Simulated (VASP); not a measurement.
# LuSb, energy along a vibration (SMASS = -2): which settings are enough?

LuSb, atoms displaced along the mode, 2 atoms in the cell. PBEsol, energy along a line of displacements; PAW potentials Lu, Sb (PBE set). VASP 6.6.1.

Wanted: harmonic frequency within 1 %.

Mode: optical mode at Gamma along [111].

POSCAR:
```
LuSb
1.0
    0.0000000000      3.0393308489      3.0393308489
    3.0393308489      0.0000000000      3.0393308489
    3.0393308489      3.0393308489      0.0000000000
Lu Sb
1 1
Direct
   -0.0031179508     -0.0031179508     -0.0031179508
    0.5044804358      0.5044804358      0.5044804358

    0.0047382420   0.0047382420   0.0047382420
   -0.0068087634  -0.0068087634  -0.0068087634
```

The series start from k mesh: 4 × 4 × 4; Cutoff (eV): 340; Step along the mode (Å): 0.02; Electronic threshold (eV): 1e-7; Precision and projection: Accurate, reciprocal space. Each series keeps the choices made before it, and each single choice may use up half of a tolerance.

## k mesh

| k mesh | Harmonic frequency (THz) | Time (s) |
|---|---|---|
| 2 × 2 × 2 | 5.541 | 53 |
| 3 × 3 × 3 | 3.681 | 65 |
| 4 × 4 × 4 | 3.966 | 112 |
| 6 × 6 × 6 | 3.855 | 318 |
| 7 × 7 × 7 (reference) | 4.013 | 448 |

## Cutoff (eV)

| Cutoff (eV) | Harmonic frequency (THz) | Time (s) |
|---|---|---|
| 180 | 4.131 | 196 |
| 220 | 4.024 | 284 |
| 260 | 4.014 | 341 |
| 300 | 4.009 | 269 |
| 340 | 4.013 | 448 |
| 390 (reference) | 4.013 | 467 |

## Electronic threshold (eV)

| Electronic threshold (eV) | Harmonic frequency (THz) | Time (s) |
|---|---|---|
| 0.001 | 4.008 | 185 |
| 0.0001 | 4.024 | 225 |
| 1e-5 | 4.024 | 232 |
| 1e-6 | 4.024 | 273 |
| 1e-7 | 4.024 | 284 |
| 1e-8 (reference) | 4.024 | 350 |

## Question

The rows run from the loosest to the tightest. For each series: choose the loosest value from which every tighter one stays within half of the tolerance.

## Answer

- k mesh: 7 × 7 × 7, the tightest run, since the next looser one is off by more than half of the tolerance (convergence isn't shown beyond it)
- Cutoff (eV): 220
- Electronic threshold (eV): 0.001

## All choices together

| Input | Harmonic frequency (THz) | Time (s) |
|---|---|---|
| defaults on a coarse mesh (naive) | 3.644 | 13 |
| chosen settings | 4.008 | 185 |
| reference settings throughout | 4.011 | 473 |

The chosen settings stay within the tolerance of the reference run, but the reference itself isn't shown to be converged in: k mesh.

## The input

INCAR:
```
SYSTEM = LuSb
ALGO     = Normal         ! electronic algorithm
EDIFF    = 0.001          ! SCF threshold, eV
ENCUT    = 220            ! plane-wave cutoff, eV
GGA      = PS             ! functional
IBRION   = 0              ! ionic algorithm
ISMEAR   = 0              ! smearing method
ISYM     = 0            
KPAR     = 2            
LASPH    = .True.         ! aspherical terms in the spheres
LCHARG   = .False.        ! write CHGCAR
LREAL    = .False.        ! projectors in reciprocal space
LWAVE    = .False.        ! write WAVECAR
NELMIN   = 4            
NSW      = 9              ! ionic steps
POTIM    = 1              ! step
PREC     = Accurate       ! precision mode
SIGMA    = 0.03           ! smearing width, eV
SMASS    = -2            
```

KPOINTS:
```
Automatic mesh
0
Gamma
  7 7 7
  0 0 0
```

Commands:
```
cat potpaw_PBE.64/Lu/POTCAR potpaw_PBE.64/Sb/POTCAR > POTCAR
mpirun -np 2 vasp_std > vasp.out
```

Limits: NELMIN = 4 forces that many electronic steps, so a loose EDIFF looks better here than it is.

The chosen input took VASP 6.6.1 185 s on 2 cores (AMD EPYC 7571), a shared host.
